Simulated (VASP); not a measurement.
# TiAl: energy above the fitted minimum against volume, fitted and tested on a withheld row

System: TiAl, 1 Ti and 1 Al in the cell, space group Pm-3m. From the study “TiAl: structure and properties in VASP”.

Method: Birch-Murnaghan fit, r2SCAN; plane waves and PAW (VASP 6.6.1). The k-sampling is coarse for a metal, so the Fermi level, pressures and the shape of the cell carry errors. With an odd electron count and no spin the cell is a metal by construction. No search among competing phases was made, and a listed structure need not be the one stable at ambient conditions. All values are for a static lattice at zero temperature.

Computed values, one withheld:

```csv
volume (Å³/atom),energy above the fitted minimum (eV/atom)
14.995,0.02672
15.314,?
15.633,0.00344
15.952,0.00009
16.271,0.00158
16.59,0.00746
16.909,0.01741
```

Q: Choose a law, fit it, and give the withheld energy above the fitted minimum (volume = 15.314 Å³/atom).

**Law.** Energy against volume follows the Birch–Murnaghan form, which is a polynomial in the Eulerian strain: third order, a cubic in t = (V/15.952)^(−2/3) − 1. In symbols, E = c0 + c1 t + c2 t² + c3 t³, with energy above the fitted minimum in eV/atom.

**Fit.** Least squares on 6 rows gives c0 = 8.2337e-5, c1 = 0.064719, c2 = 13.5637 and c3 = -1.84108.

```csv
volume (Å³/atom),t,computed,fit,computed − fit
14.995,0.042107,0.02672,0.026719,0.000001
15.633,0.013558,0.00344,0.003448,-0.000008
15.952,0,0.00009,0.000082,0.000008
16.271,-0.013113,0.00158,0.001570,0.000010
16.59,-0.025805,0.00746,0.007476,-0.000016
16.909,-0.038097,0.01741,0.017404,0.000006
```

The slope vanishes at t = -0.002385, so the minimum lies at V = 15.952 × (1 + t)^(−3/2) = 16.01 Å³/atom. There B = V d²E/dV² = (4/9)(1 + t)² (d²E/dt²) / V = 120 GPa.

**Prediction.** At volume = 15.314 Å³/atom, t = 0.027585, so the law predicts 0.012150 eV/atom. The computed value is 0.01211 eV/atom, 0.000040 below the prediction. The row lies between fitted rows, so this is an interpolation. The miss is 4.3 times the rms residual of the fit, 0.000009.

Wall times in the study that this comes from, which may hold more runs than are used here (VASP, r2SCAN, TiAl, 2 atoms, cutoff 400 eV), all on 2 MPI ranks of Intel Xeon 6975P-C (Granite Rapids), shared host:

| run | k-mesh | runs | wall time |
| --- | --- | --- | --- |
| cell relaxation | 8×8×8 | 1 | 24 s |
| SCF | 8×8×8 | 7 | 9 to 11 s each |
| SCF and bands | 8×8×8 | 1 | 25 s |
| SCF and DOS | 12×12×12 | 1 | 25 s |
| SCF and field gradients | 8×8×8 | 1 | 9.6 s |

[Lines on the potential files, build, host, timing and source positions are cut from VASP's logs without a mark.]

[Logs are printed without paths, hosts, clocks, repeated set-up lines and the standing remarks that a program may print on its own settings, such as how far it seeks lower states.]

[Hosts, paths, dates, database ids (printed as entryN), source tags and the programs' standing remarks are cut or masked in the printed files.]

[A measured line is paired with the nearest computed mode of its activity, which favours agreement.]

[In band tables of VASP the shares of atoms and orbitals are scaled to a sum of 1 inside the atoms' spheres.]
